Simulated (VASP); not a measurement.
# HfGeTe (P4/nmm) in VASP: single point with r2SCAN

Aim: the single point of HfGeTe with r2SCAN.

Everything below comes from runs of VASP 6.6.1. Logs are shortened: lines on timing, memory, paths and dates and some standing lists are left out, and cuts for length are marked.

**1. The cell of the first run**

It takes space group P4/nmm (No. 129, tetragonal). The conventional cell has a = 3.877 Å, b = 3.877 Å, c = 8.558 Å, α = 90.00°, β = 90.00°, γ = 90.00°. Hf (site symmetry 4mm) has 4 Ge at 2.85 Å and 5 Te at 2.97 to 3.24 Å and 4 Hf at 3.88 Å within 3.9 Å. Te (site symmetry 4mm) has 5 Hf at 2.97 to 3.24 Å and 8 Te at 3.46 to 3.88 Å and 4 Ge at 3.76 Å within 3.9 Å. Ge (site symmetry -4m2) has 4 Ge at 2.74 Å and 4 Hf at 2.85 Å within 3.6 Å.

**2. Single point, r2SCAN**

Contents of POSCAR:

```
HfGeTe
1.0
    3.8771068744      0.0000000000      0.0000000000
    0.0000000000      3.8771068744      0.0000000000
    0.0000000000      0.0000000000      8.5579578867
Hf Te Ge
2 2 2
Direct
    0.0000000000      0.5000000000      0.2448624142
    0.5000000000      0.0000000000      0.7551375858
    0.0000000000      0.5000000000      0.6230918642
    0.5000000000      0.0000000000      0.3769081358
    0.0000000000      0.0000000000      0.0000000000
    0.5000000000      0.5000000000      0.0000000000
```

Contents of INCAR.step1:

```
SYSTEM = HfGeTe
ALGO = Normal
EDIFF = 1E-4
ENCUT = 520
GGA = PE
ISMEAR = -1
LASPH = .True.
LCHARG = .False.
LREAL = .False.
LWAVE = .True.
NBANDS = 39
NELM = 100
PREC = Accurate
SIGMA = 0.1
```

Contents of INCAR.step2:

```
SYSTEM = HfGeTe
ALGO = Normal
EDIFF = 1E-6
ENCUT = 520
ISIF = 2
ISMEAR = -1
ISTART = 1
LASPH = .True.
LCHARG = .False.
LMIXTAU = .True.
LREAL = .False.
LWAVE = .False.
METAGGA = R2SCAN
NBANDS = 39
NELM = 100
PREC = Accurate
SIGMA = 0.1
```

Contents of KPOINTS:

```
k-points
0
Gamma
  9 9 4
  0 0 0
```

Potentials or basis: VASP PAW PBE potentials, release 64 (Hf_pv, Te, Ge_d).

Started as:

```bash
$ cat potpaw_PBE.64/Hf_pv/POTCAR potpaw_PBE.64/Te/POTCAR potpaw_PBE.64/Ge_d/POTCAR > POTCAR
$ cp INCAR.step1 INCAR
$ mpirun -np 1 vasp_std > vasp.out
$ cp INCAR.step2 INCAR
$ mpirun -np 1 vasp_std > vasp.out
```

OUTCAR:

```text
SYSTEM = HfGeTe
   EDIFF = 1E-6
   ENCUT = 520
   ISIF = 2
   ISMEAR = -1
   ISTART = 1
   LASPH = .True.
   LREAL = .False.
   METAGGA = R2SCAN
   NELM = 100
   PREC = Accurate

 ion  position               nearest neighbor table
   1  0.000  0.500  0.245-   5 2.85   6 2.85   5 2.85   6 2.85   4 2.97   4 2.97   4 2.97   4 2.97
                             3 3.24
   2  0.500  0.000  0.755-   5 2.85   6 2.85   6 2.85   5 2.85   3 2.97   3 2.97   3 2.97   3 2.97
                             4 3.24
   3  0.000  0.500  0.623-   2 2.97   2 2.97   2 2.97   2 2.97   1 3.24   4 3.46   4 3.46   4 3.46
                             4 3.46
   4  0.500  0.000  0.377-   1 2.97   1 2.97   1 2.97   1 2.97   2 3.24   3 3.46   3 3.46   3 3.46
                             3 3.46
   5  0.000  0.000  0.000-   6 2.74   6 2.74   6 2.74   6 2.74   2 2.85   2 2.85   1 2.85   1 2.85

   6  0.500  0.500  0.000-   5 2.74   5 2.74   5 2.74   5 2.74   2 2.85   1 2.85   1 2.85   2 2.85

  LATTYP: Found a simple tetragonal cell.
 ALAT       =     3.8771068744
 C/A-ratio  =     2.2073051283

  Lattice vectors:

 A1 = (   3.8771068744,   0.0000000000,   0.0000000000)
 A2 = (   0.0000000000,   3.8771068744,   0.0000000000)
 A3 = (   0.0000000000,   0.0000000000,   8.5579578867)

Analysis of symmetry for initial positions (statically):
=====================================================================
 Subroutine PRICEL returns:
 Original cell was already a primitive cell.

 Routine SETGRP: Setting up the symmetry group for a
 simple tetragonal supercell.

 Subroutine GETGRP returns: Found 16 space group operations
 (whereof  8 operations were pure point group operations)
 out of a pool of 16 trial point group operations.

The static configuration has the point symmetry D_2d.
 The point group associated with its full space group is D_4h.

Analysis of symmetry for dynamics (positions and initial velocities):
=====================================================================
 Subroutine PRICEL returns:
 Original cell was already a primitive cell.

 Routine SETGRP: Setting up the symmetry group for a
 simple tetragonal supercell.

 Subroutine GETGRP returns: Found 16 space group operations
 (whereof  8 operations were pure point group operations)
 out of a pool of 16 trial point group operations.

The dynamic configuration has the point symmetry D_2d.
 The point group associated with its full space group is D_4h.

 Subroutine INISYM returns: Found 16 space group operations
 (whereof  8 operations are pure point group operations),
 and found     1 'primitive' translations

----------------------------------------------------------------------------------------

                                     Primitive cell

  volume of cell :     128.6429

  direct lattice vectors                    reciprocal lattice vectors
     3.877106874  0.000000000  0.000000000     0.257924280  0.000000000  0.000000000
     0.000000000  3.877106874  0.000000000     0.000000000  0.257924280  0.000000000
     0.000000000  0.000000000  8.557957887     0.000000000  0.000000000  0.116850306

  length of vectors
     3.877106874  3.877106874  8.557957887     0.257924280  0.257924280  0.116850306

  position of ions in fractional coordinates (direct lattice)
     0.000000000  0.500000000  0.244862414
     0.500000000  0.000000000  0.755137586
     0.000000000  0.500000000  0.623091864
     0.500000000  0.000000000  0.376908136
     0.000000000  0.000000000  0.000000000
     0.500000000  0.500000000  0.000000000

  ion indices of the primitive-cell ions
   primitive index   ion index
                 1           1
                 2           2
                 3           3
                 4           4
                 5           5
                 6           6

----------------------------------------------------------------------------------------

 KPOINTS: k-points

Automatic generation of k-mesh.
 Grid dimensions read from file:
 generate k-points for:    9    9    4

 Generating k-lattice:

  Cartesian coordinates                     Fractional coordinates (reciprocal lattice)
     0.028658253  0.000000000  0.000000000     0.111111111  0.000000000  0.000000000
     0.000000000  0.028658253  0.000000000     0.000000000  0.111111111  0.000000000
     0.000000000  0.000000000  0.029212577     0.000000000  0.000000000  0.250000000

  Length of vectors
     0.028658253  0.028658253  0.029212577

  Shift w.r.t. Gamma in fractional coordinates (k-lattice)
     0.000000000  0.000000000  0.000000000

 Subroutine IBZKPT returns following result:
 ===========================================

 Found     45 irreducible k-points:

 Following reciprocal coordinates:
            Coordinates               Weight
  0.000000  0.000000  0.000000      1.000000
  0.111111  0.000000  0.000000      4.000000
  0.222222  0.000000  0.000000      4.000000
  0.333333  0.000000  0.000000      4.000000
  0.444444  0.000000  0.000000      4.000000
  0.111111  0.111111  0.000000      4.000000
[... 16 lines left out ...]
  0.333333  0.111111  0.250000     16.000000
  0.444444  0.111111  0.250000     16.000000
 [... further k-points ...]
   k-points           NKPTS =     45   k-points in BZ     NKDIM =     45   number of bands    NBANDS=     39
   number of dos      NEDOS =    301   number of ions     NIONS =      6
   total plane-waves  NPLWV =  57600
   dimension x,y,z NGX =    30 NGY =   30 NGZ =   64
   dimension x,y,z NGXF=    60 NGYF=   60 NGZF=  128
   ions per type =               2   2   2
   NGX,Y,Z   is equivalent  to a cutoff of  12.86, 12.86, 12.43 a.u.
   NGXF,Y,Z  is equivalent  to a cutoff of  25.73, 25.73, 24.87 a.u.
 SYSTEM =  HfGeTe
   PREC   = accura    normal or accurate (medium, high low for compatibility)
   ISTART =      1    job   : 0-new  1-cont  2-samecut
   ICHARG =      0    charge: 1-file 2-atom 10-const
   ISPIN  =      1    spin polarized calculation?
   LNONCOLLINEAR =      F non collinear calculations
   LSORBIT =      F    spin-orbit coupling
   LASPH  =      T    aspherical Exc in radial PAW
   ENCUT  =  520.0 eV  38.22 Ry    6.18 a.u.   7.21  7.21 15.91*2*pi/ulx,y,z
   NELM   =    100;   NELMIN=  2; NELMDL=  0     # of ELM steps
   EDIFF  = 0.1E-05   stopping-criterion for ELM
   LREAL  =      F    real-space projection
   EDIFFG = 0.1E-04   stopping-criterion for IOM
   NSW    =      0    number of steps for IOM
   IBRION =     -1    ionic relax: 0-MD 1-quasi-New 2-CG
   NFREE  =      0    steps in history (QN), initial steepest desc. (CG)
   ISIF   =      2    stress and relaxation
   ISYM   =      2    0-nonsym 1-usesym 2-fastsym
   POTIM  = 0.5000    time-step for ionic-motion
   TEBEG  =    0.0;   TEEND  =   0.0 temperature during run
   PSTRESS=    0.0 pullay stress
   NELECT =      60.0000    total number of electrons
   NUPDOWN=      -1.0000    fix difference up-down
   EMIN   =  10.00;   EMAX   =-10.00  energy-range for DOS
   EFERMI =   0.00;   METHOD = LEGACY
   ISMEAR =    -1;   SIGMA  =   0.10  broadening in eV -4-tet -1-fermi 0-gaus
   EFERMI_NEDOS =   21; number of points for ismear=-14 and -15
   IALGO  =     38    algorithm
   IMIX   =      4    mixing-type and parameters
     AMIX     =   0.40;   BMIX     =  1.00
     AMIX_MAG =   1.60;   BMIX_MAG =  1.00
  volume/ion in A,a.u.               =      21.44       144.69
  Fermi-wavevector in a.u.,A,eV,Ry     =   1.269590  2.399176 21.930656  1.611858
  Thomas-Fermi vector in A             =   2.402623
   LORBIT       =      0    0 simple, 1 ext, 2 COOP (PROOUT), +10 PAW based schemes
   METAGGA = R2SCAN    functional components
   LHFCALC =     F    Hartree Fock is set to
   AEXX    =    0.0000 exact exchange contribution
   IVDW    =     0    specifies the selected vdW correction
   LEPSILON=     F    determine dielectric tensor
   LRPA    =     F    only Hartree local field effects (RPA)
 non-spin polarized calculation
  energy-cutoff  :      520.00
  volume of cell :      128.64
 maximum number of plane-waves:      3492
 NGX is ok and might be reduce to    30
   NGX = 15   NGY = 15   NGZ = 31

 number of electron      60.0000023 magnetization

 Free energy of the ion-electron system (eV)
  ---------------------------------------------------
  ext. energy  EPLUGINS =         0.00000000
  ---------------------------------------------------
  free energy    TOTEN  =      -173.27669953 eV

  energy without entropy =     -173.24408293  energy(sigma->0) =     -173.26039123

 E-fermi :   7.7253     XC(G=0): -11.8648

 val. band max:        7.7205163945   @ k =   0.4444   0.0000   0.5000
 cond. band min:       7.8215856184   @ k =   0.4444   0.0000   0.0000
 fundamental gap:      0.1010692239
 Fermi energy:         7.7252559151

 k-point     1 :       0.0000    0.0000    0.0000
  band No.  band energies     occupation
      1     -25.0246      2.00000
      2     -25.0246      2.00000
      3     -25.0242      2.00000
      4     -25.0242      2.00000
      5     -24.9851      2.00000
      6     -24.9736      2.00000
[... 31 lines left out ...]
     38      12.2696      0.00000
     39      12.6280      0.00000

 k-point     2 :       0.1111    0.0000    0.0000
  band No.  band energies     occupation
      1     -25.0321      2.00000
      2     -25.0317      2.00000
      3     -25.0238      2.00000
      4     -25.0233      2.00000
      5     -24.9839      2.00000
      6     -24.9731      2.00000
[... 31 lines left out ...]
     38      11.8166      0.00000
     39      12.5103      0.00000

 k-point     3 :       0.2222    0.0000    0.0000
  band No.  band energies     occupation
      1     -25.0511      2.00000
      2     -25.0508      2.00000
      3     -25.0216      2.00000
      4     -25.0213      2.00000
      5     -24.9807      2.00000
      6     -24.9720      2.00000
[... 31 lines left out ...]
     38      11.0100      0.00000
     39      12.2255      0.00000

 k-point     4 :       0.3333    0.0000    0.0000
  band No.  band energies     occupation
      1     -25.0726      2.00000
      2     -25.0724      2.00000
      3     -25.0191      2.00000
      4     -25.0189      2.00000
      5     -24.9768      2.00000
      6     -24.9711      2.00000
[... 31 lines left out ...]
     38      11.1556      0.00000
     39      11.8250      0.00000
[... 754 lines left out ...]
     38      11.1389      0.00000
     39      12.0101      0.00000

 k-point    23 :       0.3333    0.1111    0.2500
  band No.  band energies     occupation
      1     -25.0715      2.00000
      2     -25.0713      2.00000
      3     -25.0263      2.00000
      4     -25.0261      2.00000
      5     -24.9749      2.00000
      6     -24.9711      2.00000
[... 31 lines left out ...]
     38      11.1833      0.00000
     39      11.5204      0.00000

 k-point    24 :       0.4444    0.1111    0.2500
  band No.  band energies     occupation
      1     -25.0853      2.00000
      2     -25.0852      2.00000
      3     -25.0246      2.00000
      4     -25.0245      2.00000
      5     -24.9721      2.00000
      6     -24.9708      2.00000
[... 31 lines left out ...]
     38      11.0961      0.00000
     39      12.0597      0.00000

 [... further k-points ...]

------------------------ aborting loop because EDIFF is reached ----------------------------------------

  FORCE on cell =-STRESS in cart. coord.  units (eV):
  Direction    XX          YY          ZZ          XY          YZ          ZX
  --------------------------------------------------------------------------------------
  -------------------------------------------------------------------------------------
  Total       -0.3385655     -0.3385655     -0.3671073      0.0000000      0.0000000      0.0000000
  in kB       -4.2166499     -4.2166499     -4.5721228      0.0000000      0.0000000      0.0000000
  external PRESSURE =      -4.3351409 kB  Pullay stress =       0.0000000 kB

 VOLUME and BASIS-vectors are now :
 -----------------------------------------------------------------------------
  energy-cutoff  :      520.00
  volume of cell :      128.64
      direct lattice vectors                 reciprocal lattice vectors
     3.877106874  0.000000000  0.000000000     0.257924280  0.000000000  0.000000000
     0.000000000  3.877106874  0.000000000     0.000000000  0.257924280  0.000000000
     0.000000000  0.000000000  8.557957887     0.000000000  0.000000000  0.116850306

 POSITION                                       TOTAL-FORCE (eV/Angst)
 -----------------------------------------------------------------------------------
      0.00000      1.93855      2.09552         0.000000     -0.000000     -0.030380
      1.93855      0.00000      6.46244         0.000000      0.000000      0.030380
      0.00000      1.93855      5.33239        -0.000000     -0.000000      0.009442
      1.93855      0.00000      3.22556         0.000000      0.000000     -0.009442
      0.00000      0.00000      0.00000         0.000000     -0.000000      0.000000
      1.93855      1.93855      0.00000         0.000000      0.000000      0.000000
 -----------------------------------------------------------------------------------
    total drift:                                0.000000      0.000000     -0.000000

  FREE ENERGIE OF THE ION-ELECTRON SYSTEM (eV)
  ---------------------------------------------------
  free  energy   TOTEN  =      -173.2766995275 eV

  energy  without entropy=     -173.2440829265  energy(sigma->0) =     -173.26039123
```

Run time: 6.7 min. Hardware: 1 thread of Intel Xeon 6975P-C (Granite Rapids), shared host; peak memory 0.38 GiB.

What came out:

| Property | Result |
| --- | --- |
| Free energy | -173.2767 eV |
| Pressure | -0.4 GPa |
| Largest force | 0.030 eV/Å |
| Band gap on the k mesh | zero (bands 30 and 31 overlap by 0.05 eV) |

Forces on the atoms (eV/Å):
```
Hf   0.000  0.000 -0.030
Hf   0.000  0.000  0.030
Te   0.000  0.000  0.009
Te   0.000  0.000 -0.009
Ge   0.000  0.000  0.000
Ge   0.000  0.000  0.000
```

Levels at points of the mesh, in eV from the Fermi level:
```csv
k point,band 27,band 28,band 29,band 30,band 31,band 32,band 33,band 34
"(0.00, 0.00, 0.00)",-2.13,-1.28,-1.28,-0.38,0.12,0.15,1.45,1.58
"(0.00, 0.00, 0.50)",-2.33,-2.26,-1.19,-1.19,0.54,0.55,1.51,1.52
```

Caveat: the PAW data sets were made with another functional, which shifts forces and pressure a little; spin-orbit coupling is left out, which moves the levels of the heavy elements.
